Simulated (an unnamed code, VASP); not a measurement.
## VN (Uakitite): VASP beside the unnamed code

Aim: how closely do two programs agree when they are given the same cell, functional and k mesh? The cell comes out of the VASP series on this material, whose earlier steps may have relaxed, scaled or displaced it; both programs get it as it stands.

Program: the unnamed code. Level of theory: plane waves, with VASP 6.6.1 beside it; single point at PBE with D3(BJ), DFT+U, band structure at PBE with D3(BJ), DFT+U and electric field gradients at PBE with D3(BJ), DFT+U. Results are calculated unless marked as measured.

**1. Set-up**

It takes space group Fm-3m (No. 225, cubic). Conventional cell: a = 4.128 Å, b = 4.128 Å, c = 4.128 Å, α = 90.00°, β = 90.00°, γ = 90.00°. V has 6 N at 2.06 Å nearest. Nearest to N lie 6 V at 2.06 Å. Farther neighbours and most contacts between anions are not listed.

Coordinates:

```xyz
4
Lattice="0.0000 2.0640 2.0640 2.0640 0.0000 2.0640 4.1280 4.1280 0.0000" Properties=species:S:1:pos:R:3 pbc="T T T"
V     0.0000    0.0000    0.0000
V     2.0640    2.0640    0.0000
N     2.0640    2.0640    2.0640
N     4.1280    4.1280    2.0640
```

**2. VASP: single point, PBE with D3(BJ), DFT+U**

A single point gives forces, pressure and levels at one fixed geometry, so differences don't come from the geometry; what else differs is listed under the comparison.

Lines of VASP's logs that name or quote its potential files are left out.

File INCAR:

```
SYSTEM = VN
PREC = Accurate
ENCUT = 520
EDIFF = 1E-06
NELM = 100
ISMEAR = 0
SIGMA = 0.05
LREAL = .FALSE.
ALGO = Normal
GGA = PE
IVDW = 12
NBANDS = 26
ISPIN = 2
MAGMOM = 2 -2 0 0
LDAU = .TRUE.
LDAUTYPE = 2
LDAUL = 2 -1
LDAUU = 4 0
LDAUJ = 0 0
LDAUPRINT = 1
LASPH = .TRUE.
LMAXMIX = 4
LORBIT = 11
LWAVE = .FALSE.
LCHARG = .FALSE.
KPAR = 4
ISIF = 2
```

File POSCAR:

```
VN
1.0
    0.0000000000      2.0640000000      2.0640000000
    2.0640000000      0.0000000000      2.0640000000
    4.1280000000      4.1280000000      0.0000000000
V N
2 2
Direct
    0.0000000000      0.0000000000      0.0000000000
    0.0000000000      0.0000000000      0.5000000000
    0.5000000000      0.5000000000      0.2500000000
    0.5000000000      0.5000000000      0.7500000000
```

File KPOINTS:

```
Automatic mesh
0
Gamma
9 9 9
0 0 0
```

PAW data sets: V_sv and N (PBE family, release 64).

Launch:

```
$ mpirun -np 4 vasp_std
```

Numbers of over 12 decimals in the logs are rounded to 6 here.

What it wrote:

```text
[banner, memory and clock lines left out]
running    4 mpi-ranks, on    1 nodes
 distrk:  each k-point on    1 cores,    4 groups
 distr:  one band on    1 cores,    1 groups

 POSCAR found type information on POSCAR V N
 POSCAR found :  2 types and       4 ions
 LDA part: xc-table for (Slater+PW92), standard interpolation
 POSCAR, INCAR and KPOINTS ok, starting setup
 FFT: planning ... GRIDC
 FFT: planning ... GRID_SOFT
 FFT: planning ... GRID
 WAVECAR not read
 entering main loop
       N       E                     dE             d eps       ncg     rms          rms(c)
DAV:   1     0.440776370999E+03    0.44078E+03   -0.20095E+04  8864   0.160E+03
DAV:   2    -0.836581842197E+01   -0.44914E+03   -0.43288E+03  9000   0.500E+02
DAV:   3    -0.404650546179E+02   -0.32099E+02   -0.31398E+02 10020   0.134E+02
DAV:   4    -0.412570069460E+02   -0.79195E+00   -0.78816E+00 10206   0.201E+01
DAV:   5    -0.412657065555E+02   -0.86996E-02   -0.86919E-02 10314   0.219E+00    0.415E+01
DAV:   6    -0.317497580253E+02    0.95159E+01   -0.70859E+01 10854   0.733E+01    0.152E+01
DAV:   7    -0.312270262883E+02    0.52273E+00   -0.15603E+01  9502   0.374E+01    0.136E+01
DAV:   8    -0.312989469629E+02   -0.71921E-01   -0.17853E+00  9462   0.870E+00    0.558E+00
DAV:   9    -0.315773972003E+02   -0.27845E+00   -0.21663E+00 10096   0.590E+00    0.221E+00
DAV:  10    -0.316826158787E+02   -0.10522E+00   -0.16738E-01 10008   0.375E+00    0.132E+00
DAV:  11    -0.317364448815E+02   -0.53829E-01   -0.71692E-02  9328   0.160E+00    0.742E-01
DAV:  12    -0.317486378335E+02   -0.12193E-01   -0.27042E-02 10454   0.974E-01    0.305E-01
DAV:  13    -0.317513403881E+02   -0.27026E-02   -0.31512E-03  9950   0.414E-01    0.242E-01
DAV:  14    -0.317520699586E+02   -0.72957E-03   -0.24350E-03  9524   0.250E-01    0.991E-02
DAV:  15    -0.317522267986E+02   -0.15684E-03   -0.41851E-04  9650   0.204E-01    0.642E-02
DAV:  16    -0.317522406827E+02   -0.13884E-04   -0.45947E-05 10406   0.611E-02    0.224E-02
DAV:  17    -0.317522424820E+02   -0.17993E-05   -0.51930E-05  9160   0.481E-02    0.128E-02
DAV:  18    -0.317522461197E+02   -0.36377E-05   -0.56001E-06  7558   0.179E-02    0.447E-03
DAV:  19    -0.317522463387E+02   -0.21908E-06   -0.25887E-06  5814   0.111E-02
   1 F= -.33579453E+02 E0= -.33579453E+02  d E =-.126486E-12  mag=    -0.0000
```

Parts of OUTCAR (step 2):

```text
ion  position               nearest neighbor table
   1  0.000  0.000  0.000-   4 2.06   3 2.06   4 2.06   3 2.06   4 2.06   3 2.06   2 2.92   2 2.92
                             2 2.92   2 2.92   2 2.92   2 2.92
   2  0.000  0.000  0.500-   3 2.06   3 2.06   4 2.06   3 2.06   4 2.06   4 2.06   1 2.92   1 2.92
                             1 2.92   1 2.92   1 2.92   1 2.92
   3  0.500  0.500  0.250-   1 2.06   1 2.06   2 2.06   1 2.06   2 2.06   2 2.06
   4  0.500  0.500  0.750-   2 2.06   1 2.06   2 2.06   1 2.06   2 2.06   1 2.06

  LATTYP: Found a trigonal (rhomboedric) cell.
 ALAT       =     5.0557468291
 COS(alpha) =     0.8333333333

 Subroutine GETGRP returns: Found 12 space group operations
 (whereof 12 operations were pure point group operations)

The static configuration has the point symmetry D_3d.

 Found     85 irreducible k-points:

   k-points           NKPTS =     85   k-points in BZ     NKDIM =     85   number of bands    NBANDS=     26

   dimension x,y,z NGX =    24 NGY =   24 NGZ =   48
   dimension x,y,z NGXF=    48 NGYF=   48 NGZF=   96

   ENCUT  =  520.0 eV  38.22 Ry    6.18 a.u.   5.43  5.43 10.85*2*pi/ulx,y,z

   NELECT =      36.0000    total number of electrons

 k-points in reciprocal lattice and weights: Automatic mesh
   0.00000000  0.00000000  0.00000000       0.001
   0.11111111  0.00000000  0.00000000       0.008
   0.22222222  0.00000000  0.00000000       0.008
   0.33333333  0.00000000  0.00000000       0.008
   0.44444444  0.00000000  0.00000000       0.008
   0.11111111  0.11111111  0.00000000       0.008
   0.22222222  0.11111111  0.00000000       0.016
   0.33333333  0.11111111  0.00000000       0.016
   0.44444444  0.11111111  0.00000000       0.016
[...]
-0.0000 -0.0052  0.0000  0.0052  0.2215

spin component  2

  0.6231  0.2326 -0.0375  0.2326  0.0000
  0.2326  0.6231 -0.0188 -0.2326  0.0325
 -0.0375 -0.0188  0.2717 -0.0188 -0.0000
  0.2326 -0.2326 -0.0188  0.6231 -0.0325
  0.0000  0.0325 -0.0000 -0.0325  0.2717

 occupancies and eigenvectors

  o =  0.0788  v = -0.7670 -0.6232  0.0482 -0.1438 -0.0174  0.0000  0.0000  0.0000  0.0000  0.0000      0.0000  0.0000  0.0000  0.0000  0.0000  0.0000  0.0000  0.0000  0.0000  0.0000
  o =  0.0788  v = -0.2768  0.5259  0.0174 -0.8026  0.0482  0.0000  0.0000  0.0000  0.0000  0.0000      0.0000  0.0000  0.0000  0.0000  0.0000  0.0000  0.0000  0.0000  0.0000  0.0000
  o =  0.0834  v = -0.5774  0.5774 -0.0000  0.5774  0.0000  0.0000  0.0000  0.0000  0.0000  0.0000      0.0000  0.0000  0.0000  0.0000  0.0000  0.0000  0.0000  0.0000  0.0000  0.0000
  o =  0.1578  v =  0.0000  0.0000  0.0000  0.0000  0.0000 -0.5774  0.5774  0.0000  0.5774 -0.0000      0.0000  0.0000  0.0000  0.0000  0.0000  0.0000  0.0000  0.0000  0.0000  0.0000
  o =  0.2219  v =  0.0418  0.0209  0.9987  0.0209  0.0000  0.0000  0.0000  0.0000  0.0000  0.0000      0.0000  0.0000  0.0000  0.0000  0.0000  0.0000  0.0000  0.0000  0.0000  0.0000
  o =  0.2219  v =  0.0000 -0.0362 -0.0000  0.0362  0.9987  0.0000  0.0000  0.0000  0.0000  0.0000      0.0000  0.0000  0.0000  0.0000  0.0000  0.0000  0.0000  0.0000  0.0000  0.0000
  o =  0.2681  v =  0.0000  0.0000  0.0000  0.0000  0.0000  0.0637  0.0310  0.9968  0.0326  0.0147      0.0000  0.0000  0.0000  0.0000  0.0000  0.0000  0.0000  0.0000  0.0000  0.0000
  o =  0.2681  v =  0.0000  0.0000  0.0000  0.0000  0.0000 -0.0009 -0.0556 -0.0147  0.0547  0.9968      0.0000  0.0000  0.0000  0.0000  0.0000  0.0000  0.0000  0.0000  0.0000  0.0000
  o =  0.8593  v =  0.0000  0.0000  0.0000  0.0000  0.0000 -0.0819  0.6604  0.0078 -0.7423  0.0776      0.0000  0.0000  0.0000  0.0000  0.0000  0.0000  0.0000  0.0000  0.0000  0.0000
  o =  0.8593  v =  0.0000  0.0000  0.0000  0.0000  0.0000 -0.8099 -0.4759  0.0776 -0.3340 -0.0078      0.0000  0.0000  0.0000  0.0000  0.0000  0.0000  0.0000  0.0000  0.0000  0.0000

 average (electrostatic) potential at core
       1 -69.5373       2 -69.5373       3 -57.3153       4 -57.3153

 E-fermi :  11.2745

 spin component 1
 k-point     1 :       0.0000    0.0000    0.0000
  band No.  band energies     occupation
    ...
     14       9.0810      1.00000
     15       9.0813      1.00000
     16      10.0877      1.00000
     17      10.0877      1.00000
     18      10.0920      1.00000
     19      11.5095      0.00000
     20      12.5364      0.00000
     21      12.5366      0.00000
     22      14.5398      0.00000
     23      14.5399      0.00000
    ...

 k-point     2 :       0.1111    0.0000    0.0000
  band No.  band energies     occupation
    ...
     14       8.2507      1.00000
     15       8.6455      1.00000
     16       9.2232      1.00000
     17       9.9157      1.00000
     18      10.0364      1.00000
     19      11.8216      0.00000
     20      13.3957      0.00000
     21      13.5065      0.00000
     22      14.1323      0.00000
     23      14.6714      0.00000
    ...

 k-point     3 :       0.2222    0.0000    0.0000
  band No.  band energies     occupation
    ...
     14       7.1697      1.00000
     15       7.6411      1.00000
     16       8.0192      1.00000
     17       9.8812      1.00000
     18      10.1271      1.00000
     19      12.3473      0.00000
     20      13.4670      0.00000
     21      14.5268      0.00000
     22      14.7688      0.00000
     23      15.1721      0.00000
    ...

 k-point     4 :       0.3333    0.0000    0.0000
  band No.  band energies     occupation
    ...
     14       6.7987      1.00000
     15       7.1538      1.00000
     16       7.8999      1.00000
     17       9.4515      1.00000
     18      10.4856      1.00000
     19      12.7482      0.00000
     20      13.3936      0.00000
     21      14.4395      0.00000
     22      15.0814      0.00000
     23      15.6636      0.00000
    ...

 k-point     5 :       0.4444    0.0000    0.0000
  band No.  band energies     occupation
    ...
     14       6.6226      1.00000
     15       7.8245      1.00000
     16       8.5143      1.00000
     17       8.8171      1.00000
     18      10.7245      1.00000
     19      12.8403      0.00000
     20      13.6332      0.00000
     21      13.7663      0.00000
     22      15.5359      0.00000
     23      15.6578      0.00000
    ...

 k-point     6 :       0.1111    0.1111    0.0000
  band No.  band energies     occupation
    ...
     14       8.1054      1.00000
     15       8.5653      1.00000
     16       8.9030      1.00000
     17       9.7605      1.00000
     18      10.4707      1.00000
     19      12.0589      0.00000
     20      12.6552      0.00000
     21      13.9935      0.00000
     22      14.3078      0.00000
     23      14.5221      0.00000
    ...

 Edisp (eV)   -1.82721

  Total       5.83586     5.83586     5.83586    -0.38247     0.38247     0.38247
  in kB     265.84354   265.84354   265.84354   -17.42272    17.42272    17.42272
  external pressure =      265.84 kB  Pullay stress =        0.00 kB

  energy-cutoff  :      520.00
  volume of cell :       35.17
      direct lattice vectors                 reciprocal lattice vectors
     0.000000000  2.064000000  2.064000000    -0.242248062  0.242248062  0.242248062
     2.064000000  0.000000000  2.064000000     0.242248062 -0.242248062  0.242248062
     4.128000000  4.128000000  0.000000000     0.121124031  0.121124031 -0.121124031

 POSITION                                       TOTAL-FORCE (eV/Angst)
 -----------------------------------------------------------------------------------
      0.00000      0.00000      0.00000        -0.000000     -0.000000      0.000000
      2.06400      2.06400      0.00000        -0.000000     -0.000000      0.000000
      2.06400      2.06400      2.06400         0.000000      0.000000      0.000000
      4.12800      4.12800      2.06400        -0.000000     -0.000000     -0.000000
 -----------------------------------------------------------------------------------
    total drift:                                0.000000     -0.000000     -0.000000

  FREE ENERGIE OF THE ION-ELECTRON SYSTEM (eV)
  ---------------------------------------------------
  free  energy   TOTEN  =       -33.5794532692 eV

  energy  without entropy=      -33.5794532692  energy(sigma->0) =      -33.57945327

 total charge
# of ion       s       p       d       tot
------------------------------------------
    1        2.252   6.297   3.064  11.613
    2        2.252   6.297   3.064  11.613
    3        1.241   2.584   0.000   3.825
    4        1.241   2.584   0.000   3.825
--------------------------------------------------
tot          6.986  17.761   6.128  30.875

 magnetization (x)
# of ion       s       p       d       tot
------------------------------------------
    1        0.015   0.021   1.722   1.759
    2       -0.015  -0.021  -1.722  -1.759
    3        0.000   0.000   0.000   0.000
    4        0.000   0.000   0.000   0.000
--------------------------------------------------
tot          0.000   0.000   0.000   0.000

[... 1 further part left out ...]
```

At this level the cell is under a pressure of 26.6 GPa, so at these settings it is away from equilibrium.

(Part 1 of 3 ends here.)

[Lines on the potential files, build, host, timing and source positions are cut from VASP's logs without a mark.]

[Logs are printed without paths, hosts, clocks, repeated set-up lines and the standing remarks that a program may print on its own settings, such as how far it seeks lower states.]

[Hosts, paths, dates, database ids (printed as entryN), source tags and the programs' standing remarks are cut or masked in the printed files.]
